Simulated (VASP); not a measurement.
# CdIn (P-6m2) in VASP: notebook, part 6 of 7

VASP 6.6.1. The steps go on from the part before.

### 86 Equation of state, PBEsol, 23.90 Å³/atom

Contents of INCAR:

```
  PREC = Accurate
  ENCUT = 400
  EDIFF = 1E-6
  ISMEAR = -1
  SIGMA = 0.2
  LREAL = False
  LASPH = True
  NELM = 100
  ALGO = Normal
  ISIF = 2
  LWAVE = False
  LCHARG = False
  GGA = PS
  ADDGRID = False
```

Contents of KPOINTS:

```
regular mesh
0
Gamma
  21 21 10
```

Contents of POSCAR:

```
CdIn
1.0
    3.1083942900      0.0000000000      0.0000000000
   -1.5541971450      2.6919484201      0.0000000000
    0.0000000000      0.0000000000      5.7135424890
In Cd
1 1
Direct
    0.6666666667      0.3333333333      0.0000000000
    0.0000000000      0.0000000000      0.5000000000
```

Started as:

```
$ cat potpaw_PBE.64/In/POTCAR potpaw_PBE.64/Cd/POTCAR > POTCAR
$ mpirun -np 1 vasp_std > vasp.out
```

Run time: 36 s. Hardware: 1 thread of Intel Xeon Platinum 8488C (Sapphire Rapids), shared host; peak memory 0.25 GiB.

The run converged, but some of its settings lie outside the range that counts as converged, so its numbers aren't taken as properties of the crystal.

What came out:

| Property | Result |
| --- | --- |
| Free energy | -4.1059 eV |
| Pressure | -0.1 GPa |
| Band gap on the k mesh | none (metal or under the smearing width) |

Caveat: the PAW data sets were made with another functional, which shifts forces and pressure a little.

### 87 Equation of state, PBEsol, 25.38 Å³/atom

INCAR is that of step 86.

KPOINTS is that of step 86.

Contents of POSCAR:

```
CdIn
1.0
    3.1712070574      0.0000000000      0.0000000000
   -1.5856035288      2.7463458724      0.0000000000
    0.0000000000      0.0000000000      5.8289986964
In Cd
1 1
Direct
    0.6666666667      0.3333333333      0.0000000000
    0.0000000000      0.0000000000      0.5000000000
```

Potentials or basis: VASP PAW PBE potentials, release 64 (In, Cd).

Started as:

```
$ cat potpaw_PBE.64/In/POTCAR potpaw_PBE.64/Cd/POTCAR > POTCAR
$ mpirun -np 1 vasp_std > vasp.out
```

Wall time 35 s (1 thread of Intel Xeon Platinum 8488C (Sapphire Rapids), shared host); peak memory 0.27 GiB.

These settings aren't checked as converged: the numbers below hold their error.

Results:

```yaml
Free_energy: -4.0881 eV
Pressure: -2.4 GPa
Band_gap_on_the_k_mesh: none (metal or under the smearing width)
```

Caveat: the PAW data sets were made with another functional, which shifts forces and pressure a little.

### 88 Equation of state, PBEsol, 23.90 Å³/atom

INCAR: that of step 87 with these lines changed.

```diff
@@ -4,3 +4,3 @@
   ISMEAR = -1
-  SIGMA = 0.2
+  SIGMA = 0.4
   LREAL = False
```

KPOINTS is that of step 87.

Contents of POSCAR:

```
CdIn
1.0
    3.1083942900      0.0000000000      0.0000000000
   -1.5541971450      2.6919484201      0.0000000000
    0.0000000000      0.0000000000      5.7135424890
In Cd
1 1
Direct
    0.6666666667      0.3333333333      0.0000000000
    0.0000000000      0.0000000000      0.5000000000
```

Started as:

```
$ cat potpaw_PBE.64/In/POTCAR potpaw_PBE.64/Cd/POTCAR > POTCAR
$ mpirun -np 1 vasp_std > vasp.out
```

Wall time 36 s (1 thread of Intel Xeon Platinum 8488C (Sapphire Rapids), shared host); peak memory 0.25 GiB.

These settings aren't checked as converged: the numbers below hold their error.

What came out:

```yaml
Free_energy: -4.2682 eV
Pressure: 0.3 GPa
Band_gap_on_the_k_mesh: none (metal or under the smearing width)
```

Caveat: the PAW data sets were made with another functional, which shifts forces and pressure a little.

### 89 Equation of state, PBEsol, 25.38 Å³/atom

INCAR is that of step 88.

KPOINTS is that of step 88.

Contents of POSCAR:

```
CdIn
1.0
    3.1712070574      0.0000000000      0.0000000000
   -1.5856035288      2.7463458724      0.0000000000
    0.0000000000      0.0000000000      5.8289986964
In Cd
1 1
Direct
    0.6666666667      0.3333333333      0.0000000000
    0.0000000000      0.0000000000      0.5000000000
```

Started as:

```
$ cat potpaw_PBE.64/In/POTCAR potpaw_PBE.64/Cd/POTCAR > POTCAR
$ mpirun -np 1 vasp_std > vasp.out
```

Run time: 35 s. Hardware: 1 thread of Intel Xeon Platinum 8488C (Sapphire Rapids), shared host; peak memory 0.27 GiB.

The run converged, but some of its settings lie outside the range that counts as converged, so its numbers aren't taken as properties of the crystal.

What came out:

- Free energy: -4.2567 eV
- Pressure: -2.1 GPa
- Band gap on the k mesh: none (metal or under the smearing width)

Caveat: the PAW data sets were made with another functional, which shifts forces and pressure a little.

### 90 Equation of state, PBEsol, 23.90 Å³/atom

INCAR: that of step 89 with these lines changed.

```diff
@@ -4,3 +4,3 @@
   ISMEAR = -1
-  SIGMA = 0.4
+  SIGMA = 0.1
   LREAL = False
```

KPOINTS is that of step 89.

Contents of POSCAR:

```
CdIn
1.0
    3.1083942900      0.0000000000      0.0000000000
   -1.5541971450      2.6919484201      0.0000000000
    0.0000000000      0.0000000000      5.7135424890
In Cd
1 1
Direct
    0.6666666667      0.3333333333      0.0000000000
    0.0000000000      0.0000000000      0.5000000000
```

Potentials or basis: VASP PAW PBE potentials, release 64 (In, Cd).

Started as:

```
$ cat potpaw_PBE.64/In/POTCAR potpaw_PBE.64/Cd/POTCAR > POTCAR
$ mpirun -np 1 vasp_std > vasp.out
```

It took 38 s on 1 thread of Intel Xeon Platinum 8488C (Sapphire Rapids), shared host; peak memory 0.25 GiB.

The run converged, but some of its settings lie outside the range that counts as converged, so its numbers aren't taken as properties of the crystal.

What came out:

| Item | Value |
| --- | --- |
| Free energy | -4.0644 eV |
| Pressure | -0.1 GPa |
| Band gap on the k mesh | none (metal or under the smearing width) |

Caveat: the PAW data sets were made with another functional, which shifts forces and pressure a little.

### 91 Equation of state, PBEsol, 25.38 Å³/atom

INCAR is that of step 90.

KPOINTS is that of step 90.

Contents of POSCAR:

```
CdIn
1.0
    3.1712070574      0.0000000000      0.0000000000
   -1.5856035288      2.7463458724      0.0000000000
    0.0000000000      0.0000000000      5.8289986964
In Cd
1 1
Direct
    0.6666666667      0.3333333333      0.0000000000
    0.0000000000      0.0000000000      0.5000000000
```

Started as:

```
$ cat potpaw_PBE.64/In/POTCAR potpaw_PBE.64/Cd/POTCAR > POTCAR
$ mpirun -np 1 vasp_std > vasp.out
```

Wall time 37 s (1 thread of Intel Xeon Platinum 8488C (Sapphire Rapids), shared host); peak memory 0.27 GiB.

The run converged, but some of its settings lie outside the range that counts as converged, so its numbers aren't taken as properties of the crystal.

What came out:

| Quantity | Value |
| --- | --- |
| Free energy | -4.0454 eV |
| Pressure | -2.5 GPa |
| Band gap on the k mesh | none (metal or under the smearing width) |

Caveat: the PAW data sets were made with another functional, which shifts forces and pressure a little.

### 92 Equation of state, PBEsol, 23.90 Å³/atom

INCAR: that of step 91 with these lines changed.

```diff
@@ -4,3 +4,3 @@
   ISMEAR = -1
-  SIGMA = 0.1
+  SIGMA = 0.05
   LREAL = False
```

KPOINTS is that of step 91.

Contents of POSCAR:

```
CdIn
1.0
    3.1083942900      0.0000000000      0.0000000000
   -1.5541971450      2.6919484201      0.0000000000
    0.0000000000      0.0000000000      5.7135424890
In Cd
1 1
Direct
    0.6666666667      0.3333333333      0.0000000000
    0.0000000000      0.0000000000      0.5000000000
```

Started as:

```
$ cat potpaw_PBE.64/In/POTCAR potpaw_PBE.64/Cd/POTCAR > POTCAR
$ mpirun -np 1 vasp_std > vasp.out
```

It took 39 s on 1 thread of Intel Xeon Platinum 8488C (Sapphire Rapids), shared host; peak memory 0.25 GiB.

These settings aren't checked as converged: the numbers below hold their error.

What came out:

```yaml
Free_energy: -4.0540 eV
Pressure: -0.2 GPa
Band_gap_on_the_k_mesh: none (metal or under the smearing width)
```

Caveat: the PAW data sets were made with another functional, which shifts forces and pressure a little.

### 93 Equation of state, PBEsol, 25.38 Å³/atom

INCAR is that of step 92.

KPOINTS is that of step 92.

Contents of POSCAR:

```
CdIn
1.0
    3.1712070574      0.0000000000      0.0000000000
   -1.5856035288      2.7463458724      0.0000000000
    0.0000000000      0.0000000000      5.8289986964
In Cd
1 1
Direct
    0.6666666667      0.3333333333      0.0000000000
    0.0000000000      0.0000000000      0.5000000000
```

Potentials or basis: VASP PAW PBE potentials, release 64 (In, Cd).

Started as:

```
$ cat potpaw_PBE.64/In/POTCAR potpaw_PBE.64/Cd/POTCAR > POTCAR
$ mpirun -np 1 vasp_std > vasp.out
```

Wall time 38 s (1 thread of Intel Xeon Platinum 8488C (Sapphire Rapids), shared host); peak memory 0.27 GiB.

These settings aren't checked as converged: the numbers below hold their error.

Results:

```
Free energy            : -4.0347 eV
Pressure               : -2.5 GPa
Band gap on the k mesh : none (metal or under the smearing width)
```

Caveat: the PAW data sets were made with another functional, which shifts forces and pressure a little.

### 94 Equation of state, PBEsol, 23.90 Å³/atom

INCAR: that of step 93 with these lines changed.

```diff
@@ -4,3 +4,3 @@
   ISMEAR = -1
-  SIGMA = 0.05
+  SIGMA = 0.02
   LREAL = False
```

KPOINTS is that of step 93.

Contents of POSCAR:

```
CdIn
1.0
    3.1083942900      0.0000000000      0.0000000000
   -1.5541971450      2.6919484201      0.0000000000
    0.0000000000      0.0000000000      5.7135424890
In Cd
1 1
Direct
    0.6666666667      0.3333333333      0.0000000000
    0.0000000000      0.0000000000      0.5000000000
```

Started as:

```
$ cat potpaw_PBE.64/In/POTCAR potpaw_PBE.64/Cd/POTCAR > POTCAR
$ mpirun -np 1 vasp_std > vasp.out
```

Wall time 39 s (1 thread of Intel Xeon Platinum 8488C (Sapphire Rapids), shared host); peak memory 0.25 GiB.

These settings aren't checked as converged: the numbers below hold their error.

What came out:

```yaml
Free_energy: -4.0512 eV
Pressure: -0.1 GPa
Band_gap_on_the_k_mesh: none (metal or under the smearing width)
```

Caveat: the PAW data sets were made with another functional, which shifts forces and pressure a little.

### 95 Equation of state, PBEsol, 25.38 Å³/atom

INCAR is that of step 94.

KPOINTS is that of step 94.

Contents of POSCAR:

```
CdIn
1.0
    3.1712070574      0.0000000000      0.0000000000
   -1.5856035288      2.7463458724      0.0000000000
    0.0000000000      0.0000000000      5.8289986964
In Cd
1 1
Direct
    0.6666666667      0.3333333333      0.0000000000
    0.0000000000      0.0000000000      0.5000000000
```

Started as:

```
$ cat potpaw_PBE.64/In/POTCAR potpaw_PBE.64/Cd/POTCAR > POTCAR
$ mpirun -np 1 vasp_std > vasp.out
```

Wall time 35 s (1 thread of Intel Xeon Platinum 8488C (Sapphire Rapids), shared host); peak memory 0.27 GiB.

These settings aren't checked as converged: the numbers below hold their error.

What came out:

```yaml
Free_energy: -4.0319 eV
Pressure: -2.5 GPa
Band_gap_on_the_k_mesh: none (metal or under the smearing width)
```

Caveat: the PAW data sets were made with another functional, which shifts forces and pressure a little.

### 96 Equation of state, PBEsol, 23.90 Å³/atom

INCAR: that of step 95 with these lines changed.

```diff
@@ -3,4 +3,4 @@
   EDIFF = 1E-6
-  ISMEAR = -1
-  SIGMA = 0.02
+  ISMEAR = -5
+  SIGMA = 0.2
   LREAL = False
```

KPOINTS is that of step 95.

Contents of POSCAR:

```
CdIn
1.0
    3.1083942900      0.0000000000      0.0000000000
   -1.5541971450      2.6919484201      0.0000000000
    0.0000000000      0.0000000000      5.7135424890
In Cd
1 1
Direct
    0.6666666667      0.3333333333      0.0000000000
    0.0000000000      0.0000000000      0.5000000000
```

Potentials or basis: VASP PAW PBE potentials, release 64 (In, Cd).

Started as:

```
$ cat potpaw_PBE.64/In/POTCAR potpaw_PBE.64/Cd/POTCAR > POTCAR
$ mpirun -np 1 vasp_std > vasp.out
```

Run time: 42 s. Hardware: 1 thread of Intel Xeon Platinum 8488C (Sapphire Rapids), shared host; peak memory 0.26 GiB.

The run converged, but some of its settings lie outside the range that counts as converged, so its numbers aren't taken as properties of the crystal.

Results:

- Free energy: -4.0527 eV
- Pressure: -0.2 GPa
- Band gap on the k mesh: none (metal or under the smearing width)

Caveat: the PAW data sets were made with another functional, which shifts forces and pressure a little; tetrahedron occupations give inexact forces and stress in metals.

### 97 Equation of state, PBEsol, 25.38 Å³/atom

INCAR is that of step 96.

KPOINTS is that of step 96.

Contents of POSCAR:

```
CdIn
1.0
    3.1712070574      0.0000000000      0.0000000000
   -1.5856035288      2.7463458724      0.0000000000
    0.0000000000      0.0000000000      5.8289986964
In Cd
1 1
Direct
    0.6666666667      0.3333333333      0.0000000000
    0.0000000000      0.0000000000      0.5000000000
```

Started as:

```
$ cat potpaw_PBE.64/In/POTCAR potpaw_PBE.64/Cd/POTCAR > POTCAR
$ mpirun -np 1 vasp_std > vasp.out
```

Run time: 40 s. Hardware: 1 thread of Intel Xeon Platinum 8488C (Sapphire Rapids), shared host; peak memory 0.28 GiB.

These settings aren't checked as converged: the numbers below hold their error.

Results:

```yaml
Free_energy: -4.0326 eV
Pressure: -2.6 GPa
Band_gap_on_the_k_mesh: none (metal or under the smearing width)
```

Caveat: the PAW data sets were made with another functional, which shifts forces and pressure a little; tetrahedron occupations give inexact forces and stress in metals.

### 98 Equation of state, PBEsol, 23.90 Å³/atom

INCAR: that of step 97 with these lines changed.

```diff
@@ -3,3 +3,3 @@
   EDIFF = 1E-6
-  ISMEAR = -5
+  ISMEAR = 0
   SIGMA = 0.2
```

KPOINTS is that of step 97.

Contents of POSCAR:

```
CdIn
1.0
    3.1083942900      0.0000000000      0.0000000000
   -1.5541971450      2.6919484201      0.0000000000
    0.0000000000      0.0000000000      5.7135424890
In Cd
1 1
Direct
    0.6666666667      0.3333333333      0.0000000000
    0.0000000000      0.0000000000      0.5000000000
```

Started as:

```
$ cat potpaw_PBE.64/In/POTCAR potpaw_PBE.64/Cd/POTCAR > POTCAR
$ mpirun -np 1 vasp_std > vasp.out
```

Wall time 40 s (1 thread of Intel Xeon Platinum 8488C (Sapphire Rapids), shared host); peak memory 0.25 GiB.

The run converged, but some of its settings lie outside the range that counts as converged, so its numbers aren't taken as properties of the crystal.

Results:

```
Free energy            : -4.0589 eV
Pressure               : -0.1 GPa
Band gap on the k mesh : none (metal or under the smearing width)
```

Caveat: the PAW data sets were made with another functional, which shifts forces and pressure a little.

### 99 Equation of state, PBEsol, 25.38 Å³/atom

INCAR is that of step 98.

KPOINTS is that of step 98.

Contents of POSCAR:

```
CdIn
1.0
    3.1712070574      0.0000000000      0.0000000000
   -1.5856035288      2.7463458724      0.0000000000
    0.0000000000      0.0000000000      5.8289986964
In Cd
1 1
Direct
    0.6666666667      0.3333333333      0.0000000000
    0.0000000000      0.0000000000      0.5000000000
```

Potentials or basis: VASP PAW PBE potentials, release 64 (In, Cd).

Started as:

```
$ cat potpaw_PBE.64/In/POTCAR potpaw_PBE.64/Cd/POTCAR > POTCAR
$ mpirun -np 1 vasp_std > vasp.out
```

Wall time 38 s (1 thread of Intel Xeon Platinum 8488C (Sapphire Rapids), shared host); peak memory 0.27 GiB.

These settings aren't checked as converged: the numbers below hold their error.

Results:

```
Free energy            : -4.0397 eV
Pressure               : -2.5 GPa
Band gap on the k mesh : none (metal or under the smearing width)
```

Caveat: the PAW data sets were made with another functional, which shifts forces and pressure a little.

### 100 Equation of state, PBEsol, 23.90 Å³/atom

INCAR: that of step 99 with these lines changed.

```diff
@@ -3,3 +3,3 @@
   EDIFF = 1E-6
-  ISMEAR = 0
+  ISMEAR = 1
   SIGMA = 0.2
```

KPOINTS is that of step 99.

Contents of POSCAR:

```
CdIn
1.0
    3.1083942900      0.0000000000      0.0000000000
   -1.5541971450      2.6919484201      0.0000000000
    0.0000000000      0.0000000000      5.7135424890
In Cd
1 1
Direct
    0.6666666667      0.3333333333      0.0000000000
    0.0000000000      0.0000000000      0.5000000000
```

Started as:

```
$ cat potpaw_PBE.64/In/POTCAR potpaw_PBE.64/Cd/POTCAR > POTCAR
$ mpirun -np 1 vasp_std > vasp.out
```

Run time: 39 s. Hardware: 1 thread of Intel Xeon Platinum 8488C (Sapphire Rapids), shared host; peak memory 0.25 GiB.

These settings aren't checked as converged: the numbers below hold their error.

What came out:

| Quantity | Value |
| --- | --- |
| Free energy | -4.0504 eV |
| Pressure | -0.2 GPa |
| Band gap on the k mesh | none (metal or under the smearing width) |

Caveat: the PAW data sets were made with another functional, which shifts forces and pressure a little.

### 101 Equation of state, PBEsol, 25.38 Å³/atom

INCAR is that of step 100.

KPOINTS is that of step 100.

Contents of POSCAR:

```
CdIn
1.0
    3.1712070574      0.0000000000      0.0000000000
   -1.5856035288      2.7463458724      0.0000000000
    0.0000000000      0.0000000000      5.8289986964
In Cd
1 1
Direct
    0.6666666667      0.3333333333      0.0000000000
    0.0000000000      0.0000000000      0.5000000000
```

Started as:

```
$ cat potpaw_PBE.64/In/POTCAR potpaw_PBE.64/Cd/POTCAR > POTCAR
$ mpirun -np 1 vasp_std > vasp.out
```

Run time: 38 s. Hardware: 1 thread of Intel Xeon Platinum 8488C (Sapphire Rapids), shared host; peak memory 0.27 GiB.

The run converged, but some of its settings lie outside the range that counts as converged, so its numbers aren't taken as properties of the crystal.

What came out:

```yaml
Free_energy: -4.0310 eV
Pressure: -2.6 GPa
Band_gap_on_the_k_mesh: none (metal or under the smearing width)
```

Caveat: the PAW data sets were made with another functional, which shifts forces and pressure a little.

### 102 Equation of state, PBEsol, 23.90 Å³/atom

INCAR: that of step 101 with these lines changed.

```diff
@@ -1,5 +1,5 @@
   PREC = Accurate
-  ENCUT = 400
+  ENCUT = 500
   EDIFF = 1E-6
-  ISMEAR = 1
+  ISMEAR = -1
   SIGMA = 0.2
```

KPOINTS is that of step 101.

Contents of POSCAR:

```
CdIn
1.0
    3.1083942900      0.0000000000      0.0000000000
   -1.5541971450      2.6919484201      0.0000000000
    0.0000000000      0.0000000000      5.7135424890
In Cd
1 1
Direct
    0.6666666667      0.3333333333      0.0000000000
    0.0000000000      0.0000000000      0.5000000000
```

Potentials or basis: VASP PAW PBE potentials, release 64 (In, Cd).

Started as:

```
$ cat potpaw_PBE.64/In/POTCAR potpaw_PBE.64/Cd/POTCAR > POTCAR
$ mpirun -np 1 vasp_std > vasp.out
```

Wall time 47 s (1 thread of Intel Xeon Platinum 8488C (Sapphire Rapids), shared host); peak memory 0.31 GiB.

The run converged, but some of its settings lie outside the range that counts as converged, so its numbers aren't taken as properties of the crystal.

Results:

| Quantity | Value |
| --- | --- |
| Free energy | -4.1059 eV |
| Pressure | 0.3 GPa |
| Band gap on the k mesh | none (metal or under the smearing width) |

Caveat: the PAW data sets were made with another functional, which shifts forces and pressure a little.

### 103 Equation of state, PBEsol, 25.38 Å³/atom

INCAR is that of step 102.

KPOINTS is that of step 102.

Contents of POSCAR:

```
CdIn
1.0
    3.1712070574      0.0000000000      0.0000000000
   -1.5856035288      2.7463458724      0.0000000000
    0.0000000000      0.0000000000      5.8289986964
In Cd
1 1
Direct
    0.6666666667      0.3333333333      0.0000000000
    0.0000000000      0.0000000000      0.5000000000
```

Started as:

```
$ cat potpaw_PBE.64/In/POTCAR potpaw_PBE.64/Cd/POTCAR > POTCAR
$ mpirun -np 1 vasp_std > vasp.out
```

It took 47 s on 1 thread of Intel Xeon Platinum 8488C (Sapphire Rapids), shared host; peak memory 0.33 GiB.

The run converged, but some of its settings lie outside the range that counts as converged, so its numbers aren't taken as properties of the crystal.

What came out:

```yaml
Free_energy: -4.0882 eV
Pressure: -2.1 GPa
Band_gap_on_the_k_mesh: none (metal or under the smearing width)
```

Caveat: the PAW data sets were made with another functional, which shifts forces and pressure a little.

### 104 Equation of state, PBEsol, 23.90 Å³/atom

INCAR: that of step 103 with these lines changed.

```diff
@@ -1,2 +1,2 @@
-  PREC = Accurate
+  PREC = Low
   ENCUT = 500
```

KPOINTS is that of step 103.

Contents of POSCAR:

```
CdIn
1.0
    3.1083942900      0.0000000000      0.0000000000
   -1.5541971450      2.6919484201      0.0000000000
    0.0000000000      0.0000000000      5.7135424890
In Cd
1 1
Direct
    0.6666666667      0.3333333333      0.0000000000
    0.0000000000      0.0000000000      0.5000000000
```

Started as:

```
$ cat potpaw_PBE.64/In/POTCAR potpaw_PBE.64/Cd/POTCAR > POTCAR
$ mpirun -np 1 vasp_std > vasp.out
```

Run time: 35 s. Hardware: 1 thread of Intel Xeon Platinum 8488C (Sapphire Rapids), shared host; peak memory 0.26 GiB.

The run converged, but some of its settings lie outside the range that counts as converged, so its numbers aren't taken as properties of the crystal.

What came out:

- Free energy: -4.1073 eV
- Pressure: 0.3 GPa
- Band gap on the k mesh: none (metal or under the smearing width)

Caveat: the PAW data sets were made with another functional, which shifts forces and pressure a little.

[end of part 6 of 7]
